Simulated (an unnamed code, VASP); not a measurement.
# SnS2 (Berndtite-2T) in two plane-wave programs, part 2 of 2

Aim: how closely do two programs agree when they are given the same cell, functional and k mesh? The cell is taken from a series of runs on this material, whose earlier steps may have relaxed, scaled, displaced or heated it; both programs get it as it stands.

VASP 6.6.1 and the unnamed code.

So far: The structure; the unnamed code: zone-centre phonons, PBEsol with D3(BJ).

In doubt: the program warns that the response may not be converged on this k-mesh (step 2), which bears on the force constants and all frequencies.

### 3. VASP: zone-centre phonons, PBEsol with D3(BJ)

Level of this step: PBEsol with D3(BJ); plane waves and PAW (S, Sn_d) (VASP).

The same cell, functional and mesh now go to VASP, with its own data sets.

Lines of VASP's logs that name or quote its potential files are left out.

Input file INCAR:

```
SYSTEM = SnS2
PREC = Accurate
ENCUT = 500
EDIFF = 1E-08
NELM = 120
ISMEAR = 0
SIGMA = 0.01
LREAL = .FALSE.
ALGO = Normal
GGA = PS
IVDW = 12
NBANDS = 19
LORBIT = 11
LWAVE = .FALSE.
LCHARG = .FALSE.
ISIF = 2
IBRION = 6
NFREE = 2
POTIM = 0.015
NSW = 1
LASPH = .TRUE.
GGA_COMPAT = .FALSE.
EFERMI = MIDGAP
KPAR = 2
```

Input file POSCAR:

```
SnS2
1.0
    3.6341520326      0.0000000000      0.0000000000
   -1.8170760163      3.1472679814      0.0000000000
    0.0000000000      0.0000000000      5.6596958783
S Sn
2 1
Direct
    0.3333333333      0.6666666667      0.2604404364
    0.6666666667      0.3333333333      0.7395595636
    0.0000000000      0.0000000000      0.0000000000
```

Input file KPOINTS:

```
Automatic mesh
0
Gamma
12 12 8
0 0 0
```

Potentials, in the order of the species: S and Sn_d (PBE family, release 64).

Command:

```sh
$ mpirun -np 2 vasp_std
```

Numbers of over 12 decimals in the logs are rounded to 6 here.

Output:

```text
[banner, memory and clock lines left out]
running    2 mpi-ranks, on    1 nodes
 distrk:  each k-point on    1 cores,    2 groups
 distr:  one band on    1 cores,    1 groups

 POSCAR found type information on POSCAR S Sn
 POSCAR found :  2 types and       3 ions
|                                                                             |
|               ----> ADVICE to this user running VASP <----                  |
|                                                                             |
|     You enforced a specific xc type in the INCAR file but a different       |
|     [... a line on the potential file left out ...]
|     I HOPE YOU KNOW WHAT YOU ARE DOING!                                     |
|                                                                             |

 LDA part: xc-table for (Slater+PW92), standard interpolation
 POSCAR, INCAR and KPOINTS ok, starting setup
 FFT: planning ... GRIDC
 FFT: planning ... GRID_SOFT
 FFT: planning ... GRID
 WAVECAR not read
 entering main loop
       N       E                     dE             d eps       ncg     rms          rms(c)
DAV:   1     0.205759995392E+03    0.20576E+03   -0.12285E+04  5124   0.161E+03
DAV:   2     0.884934561283E+01   -0.19691E+03   -0.19015E+03  5384   0.411E+02
DAV:   3    -0.138331302611E+02   -0.22682E+02   -0.22161E+02  6018   0.119E+02
DAV:   4    -0.146757051912E+02   -0.84257E+00   -0.84043E+00  6248   0.237E+01
DAV:   5    -0.146974621686E+02   -0.21757E-01   -0.21754E-01  7075   0.389E+00    0.890E+00
DAV:   6    -0.142855168391E+02    0.41195E+00   -0.82150E-01  7547   0.109E+01    0.617E+00
DAV:   7    -0.142519345984E+02    0.33582E-01   -0.26091E-01  6539   0.368E+00    0.160E+00
DAV:   8    -0.142488521004E+02    0.30825E-02   -0.27112E-02  6629   0.167E+00    0.640E-01
DAV:   9    -0.142488107040E+02    0.41396E-04   -0.21219E-03  5658   0.351E-01    0.148E-01
DAV:  10    -0.142488054563E+02    0.52477E-05   -0.28552E-04  6621   0.114E-01    0.736E-02
DAV:  11    -0.142488242337E+02   -0.18777E-04   -0.32610E-05  5507   0.357E-02    0.119E-02
DAV:  12    -0.142488257625E+02   -0.15288E-05   -0.20372E-06  6350   0.104E-02    0.119E-02
DAV:  13    -0.142488264575E+02   -0.69491E-06   -0.12421E-06  5388   0.789E-03    0.224E-03
DAV:  14    -0.142488264613E+02   -0.38590E-08   -0.73013E-08  6438   0.180E-03
   1 F= -.15147763E+02 E0= -.15147763E+02  d E =0.000000E+00
[... from here on, the cycles between the ionic steps are left out ...]
   2 F= -.15147275E+02 E0= -.15147275E+02  d E =0.000000E+00
   3 F= -.15147275E+02 E0= -.15147275E+02  d E =0.000000E+00
   4 F= -.15146615E+02 E0= -.15146615E+02  d E =0.000000E+00
   5 F= -.15146642E+02 E0= -.15146642E+02  d E =0.000000E+00
   6 F= -.15147021E+02 E0= -.15147021E+02  d E =0.000000E+00
   7 F= -.15147021E+02 E0= -.15147021E+02  d E =0.000000E+00
   8 F= -.15145784E+02 E0= -.15145784E+02  d E =0.000000E+00
 Finite differences progress:
  Degree of freedom:   4/  4
  Displacement:        1/  2
  Total:               7/  8
 bond charge predicted
       N       E                     dE             d eps       ncg     rms          rms(c)
DAV:   1    -0.142351700499E+02    0.11678E-01   -0.43467E+00  6527   0.120E+01    0.600E-01
DAV:   2    -0.142469557592E+02   -0.11786E-01   -0.13738E-01  7166   0.267E+00    0.239E-01
DAV:   3    -0.142469739970E+02   -0.18238E-04   -0.27990E-03  6137   0.456E-01    0.994E-02
DAV:   4    -0.142468844547E+02    0.89542E-04   -0.19279E-04  7068   0.103E-01    0.570E-02
DAV:   5    -0.142468471444E+02    0.37310E-04   -0.96054E-05  5877   0.751E-02    0.299E-02
DAV:   6    -0.142468479571E+02   -0.81264E-06   -0.17884E-05  6675   0.294E-02    0.221E-02
DAV:   7    -0.142468482212E+02   -0.26412E-06   -0.42999E-06  5442   0.126E-02    0.397E-03
DAV:   8    -0.142468482813E+02   -0.60162E-07   -0.42585E-07  6016   0.596E-03    0.305E-03
DAV:   9    -0.142468482969E+02   -0.15525E-07   -0.27760E-08  5518   0.121E-03    0.219E-03
DAV:  10    -0.142468483104E+02   -0.13505E-07   -0.13107E-08  3142   0.629E-04    0.123E-04
DAV:  11    -0.142468483143E+02   -0.39299E-08   -0.27861E-09  2765   0.367E-04
   9 F= -.15145784E+02 E0= -.15145784E+02  d E =0.000000E+00
 Finite differences progress:
  Degree of freedom:   4/  4
  Displacement:        2/  2
  Total:               8/  8
```

From OUTCAR (step 3):

```text
ion  position               nearest neighbor table
   1  0.333  0.667  0.260-   3 2.56   3 2.56   3 2.56
   2  0.667  0.333  0.740-   3 2.56   3 2.56   3 2.56
   3  0.000  0.000  0.000-   1 2.56   2 2.56   1 2.56   2 2.56   2 2.56   1 2.56

  LATTYP: Found a hexagonal cell.
 ALAT       =     3.6341520326
 C/A-ratio  =     1.5573635411

 Subroutine GETGRP returns: Found 12 space group operations
 (whereof 12 operations were pure point group operations)

The static configuration has the point symmetry D_3d.

 Found    131 irreducible k-points:

   k-points           NKPTS =    131   k-points in BZ     NKDIM =    131   number of bands    NBANDS=     19

   dimension x,y,z NGX =    28 NGY =   28 NGZ =   42
   dimension x,y,z NGXF=    56 NGYF=   56 NGZF=   84

   ENCUT  =  500.0 eV  36.75 Ry    6.06 a.u.   6.63  6.63 10.32*2*pi/ulx,y,z

   NELECT =      26.0000    total number of electrons

 k-points in reciprocal lattice and weights: Automatic mesh
   0.00000000  0.00000000  0.00000000       0.001
   0.08333333 -0.00000000  0.00000000       0.005
   0.16666667 -0.00000000  0.00000000       0.005
   0.25000000 -0.00000000  0.00000000       0.005
   0.33333333 -0.00000000  0.00000000       0.005
   0.41666667  0.00000000  0.00000000       0.005
   0.50000000 -0.00000000  0.00000000       0.003
   0.08333333  0.08333333  0.00000000       0.005
   0.16666667  0.08333333  0.00000000       0.010
[...]
0.33333333  0.25000000  0.50000000       0.010
   0.33333333  0.33333333  0.50000000       0.002

 Edisp (eV)   -0.89894

 average (electrostatic) potential at core
       1 -85.2800       2 -85.3641       3-101.0117

 E-fermi :   5.9648

 k-point     1 :       0.0000    0.0000    0.0000
  band No.  band energies     occupation
    ...
      9       4.5409      2.00000
     10       4.5409      2.00000
     11       4.7911      2.00000
     12       4.7911      2.00000
     13       5.4014      2.00000
     14       7.0705      0.00000
     15       8.7127      0.00000
     16      10.6249      0.00000
     17      10.6249      0.00000
     18      14.2679      0.00000
    ...

 k-point     2 :       0.0833   -0.0000    0.0000
  band No.  band energies     occupation
    ...
      9       3.7632      2.00000
     10       4.2073      2.00000
     11       4.5055      2.00000
     12       4.9802      2.00000
     13       5.4116      2.00000
     14       7.5736      0.00000
     15       9.1302      0.00000
     16      10.3858      0.00000
     17      10.7625      0.00000
     18      14.0050      0.00000
    ...

 k-point     3 :       0.1667   -0.0000    0.0000
  band No.  band energies     occupation
    ...
      9       2.5532      2.00000
     10       3.7164      2.00000
     11       3.7307      2.00000
     12       5.0961      2.00000
     13       5.3294      2.00000
     14       8.1040      0.00000
     15       9.5790      0.00000
     16      10.5975      0.00000
     17      11.0561      0.00000
     18      12.9558      0.00000
    ...

 Edisp (eV)   -0.89894

  Total      -0.30089    -0.30089    -0.29248     0.00000     0.00000     0.00000
  in kB      -7.44714    -7.44714    -7.23892     0.00000     0.00000     0.00000
  external pressure =       -7.38 kB  Pullay stress =        0.00 kB

  energy-cutoff  :      500.00
  volume of cell :       64.73
      direct lattice vectors                 reciprocal lattice vectors
     3.634152033  0.000000000  0.000000000     0.275167354  0.158867946  0.000000000
    -1.817076016  3.147267981  0.000000000     0.000000000  0.317735892  0.000000000
     0.000000000  0.000000000  5.659695878     0.000000000  0.000000000  0.176687939

 POSITION                                       TOTAL-FORCE (eV/Angst)
 -----------------------------------------------------------------------------------
     -0.00000      2.09818      1.47401        -0.000000     -0.000000     -0.131623
      1.81708      1.04909      4.18568        -0.000000      0.000000     -0.131826
      0.00000      0.00000     -0.01500         0.000000     -0.000000      0.263450
 -----------------------------------------------------------------------------------
    total drift:                                0.000000      0.000000      0.000925

  FREE ENERGIE OF THE ION-ELECTRON SYSTEM (eV)
  ---------------------------------------------------
  free  energy   TOTEN  =       -15.1457836322 eV

  energy  without entropy=      -15.1457836322  energy(sigma->0) =      -15.14578363

 Eigenvectors and eigenvalues of the dynamical matrix
 ----------------------------------------------------

   1 f  =   10.145036 THz    63.743138 2PiTHz  338.401960 cm-1    41.956477 meV
             X         Y         Z           dx          dy          dz
     -0.000000  2.098179  1.474014     0.000000    0.000000    0.569507
      1.817076  1.049089  4.185682    -0.000000    0.000000    0.569507
      0.000000  0.000000  0.000000     0.000000   -0.000000   -0.592725

   2 f  =    9.324338 THz    58.586541 2PiTHz  311.026425 cm-1    38.562345 meV
             X         Y         Z           dx          dy          dz
     -0.000000  2.098179  1.474014     0.000000   -0.000000   -0.707107
      1.817076  1.049089  4.185682     0.000000    0.000000    0.707107
      0.000000  0.000000  0.000000    -0.000000   -0.000000    0.000000

   3 f  =    6.411541 THz    40.284902 2PiTHz  213.865997 cm-1    26.515992 meV
             X         Y         Z           dx          dy          dz
     -0.000000  2.098179  1.474014     0.707107    0.000006    0.000000
      1.817076  1.049089  4.185682    -0.707107   -0.000006   -0.000000
      0.000000  0.000000  0.000000    -0.000000   -0.000000    0.000000

   4 f  =    6.411541 THz    40.284902 2PiTHz  213.865997 cm-1    26.515992 meV
             X         Y         Z           dx          dy          dz
     -0.000000  2.098179  1.474014     0.000006   -0.707107    0.000000
      1.817076  1.049089  4.185682    -0.000006    0.707107   -0.000000
      0.000000  0.000000  0.000000    -0.000000   -0.000000    0.000000

   5 f  =    6.200842 THz    38.961039 2PiTHz  206.837822 cm-1    25.644610 meV
             X         Y         Z           dx          dy          dz
     -0.000000  2.098179  1.474014    -0.569246   -0.000000   -0.000000
      1.817076  1.049089  4.185682    -0.569246    0.000000    0.000000
      0.000000  0.000000  0.000000     0.593227   -0.000000    0.000000

   6 f  =    6.200842 THz    38.961039 2PiTHz  206.837822 cm-1    25.644610 meV
             X         Y         Z           dx          dy          dz
     -0.000000  2.098179  1.474014    -0.000000    0.569246    0.000000
      1.817076  1.049089  4.185682     0.000000    0.569246    0.000000
      0.000000  0.000000  0.000000     0.000000   -0.593227    0.000000

   7 f/i=    0.006079 THz     0.038194 2PiTHz    0.202768 cm-1     0.025140 meV
             X         Y         Z           dx          dy          dz
     -0.000000  2.098179  1.474014     0.000000    0.000000   -0.419120
      1.817076  1.049089  4.185682    -0.000000    0.000000   -0.419120
      0.000000  0.000000  0.000000     0.000000    0.000000   -0.805405

   8 f/i=    0.007584 THz     0.047651 2PiTHz    0.252972 cm-1     0.031364 meV
             X         Y         Z           dx          dy          dz
     -0.000000  2.098179  1.474014    -0.419475    0.000000   -0.000000
      1.817076  1.049089  4.185682    -0.419475   -0.000000   -0.000000
      0.000000  0.000000  0.000000    -0.805035    0.000000    0.000000

   9 f/i=    0.007584 THz     0.047651 2PiTHz    0.252972 cm-1     0.031364 meV
             X         Y         Z           dx          dy          dz
     -0.000000  2.098179  1.474014     0.000000    0.419475    0.000000
      1.817076  1.049089  4.185682    -0.000000    0.419475    0.000000
      0.000000  0.000000  0.000000     0.000000    0.805035    0.000000

 ELASTIC MODULI CONTR FROM IONIC RELAXATION (kBar)
 Direction    XX          YY          ZZ          XY          YZ          ZX
 --------------------------------------------------------------------------------
 XX        -193.8781   -180.4683   -425.3228      0.0000     47.9172     -0.0000
 YY        -180.4683   -193.8781   -425.3228      0.0000    -47.9172     -0.0000
 ZZ        -425.3228   -425.3228   -966.4816      0.0000     -0.0000     -0.0000
 XY           0.0000      0.0000      0.0000     -6.7049     -0.0000     47.9172
 YZ          47.9172    -47.9172     -0.0000     -0.0000   -342.4447      0.0000
 ZX          -0.0000     -0.0000     -0.0000     47.9172      0.0000   -342.4443
 --------------------------------------------------------------------------------

 total charge
# of ion       s       p       d       tot
------------------------------------------
    1        1.362   2.315   0.000   3.678
    2        1.362   2.315   0.000   3.678
    3        1.024   1.069  10.153  12.247
--------------------------------------------------
tot          3.748   5.700  10.153  19.602

[... 3 further parts left out ...]
```

The last energy, forces, stress and levels in OUTCAR belong to the last displaced cell, not to the cell of POSCAR.

Levels, forces or a CONTCAR printed for this step are those of its last displaced cell, not of the structure at rest.

### 4. Comparison

Known differences besides the potentials themselves: fixed occupations in the unnamed code, narrow Gaussian smearing in VASP; the cutoff is 420 eV in the unnamed code and 500 eV in VASP; the unnamed code makes its cores anew for this functional, VASP keeps those of its PBE data sets; the unnamed code takes the dispersion share of the force constants at frozen C6 weights, VASP differentiates the full forces; VASP uses finite displacements, the unnamed code perturbation theory. Total energies have different zeros and are not compared.

Both answers:

| quantity | unnamed code | VASP | difference |
| --- | --- | --- | --- |
| optical mode 1 to 2 (cm⁻¹) | 208.1 | 206.8 | +0.59 % |
| optical mode 3 to 4 (cm⁻¹) | 214.8 | 213.9 | +0.44 % |
| optical mode 5 (cm⁻¹) | 310.6 | 311.0 | -0.15 % |
| optical mode 6 (cm⁻¹) | 337.9 | 338.4 | -0.15 % |

Modes are paired by rising frequency, not by their patterns, so a pair may set unlike modes beside each other; they are those without the splitting of longitudinal modes.

### 5. Summary of results

* r.m.s. difference of the optical zone-centre modes, each program's sorted by frequency (zone-centre phonons, PBEsol with D3(BJ)): 0.93 cm⁻¹
* difference in optical mode 1 to 2 (zone-centre phonons, PBEsol with D3(BJ)): +0.6 %

The r.m.s. difference of the optical zone-centre modes, each program's sorted by frequency is 0.93 cm⁻¹ (zone-centre phonons, PBEsol with D3(BJ)). Among the rows given in per cent, the largest difference of the zone-centre phonons, PBEsol with D3(BJ) pair is in optical mode 1 to 2, +0.6 %. How closely two codes agree says nothing of how well the functional describes the real material.

[Lines on the potential files, build, host, timing and source positions are cut from VASP's logs without a mark.]

[Logs are printed without paths, hosts, clocks, repeated set-up lines and the standing remarks that a program may print on its own settings, such as how far it seeks lower states.]

[Hosts, paths, dates, database ids (printed as entryN), source tags and the programs' standing remarks are cut or masked in the printed files.]

[VASP runs that did not converge can be left out without a line of their own.]
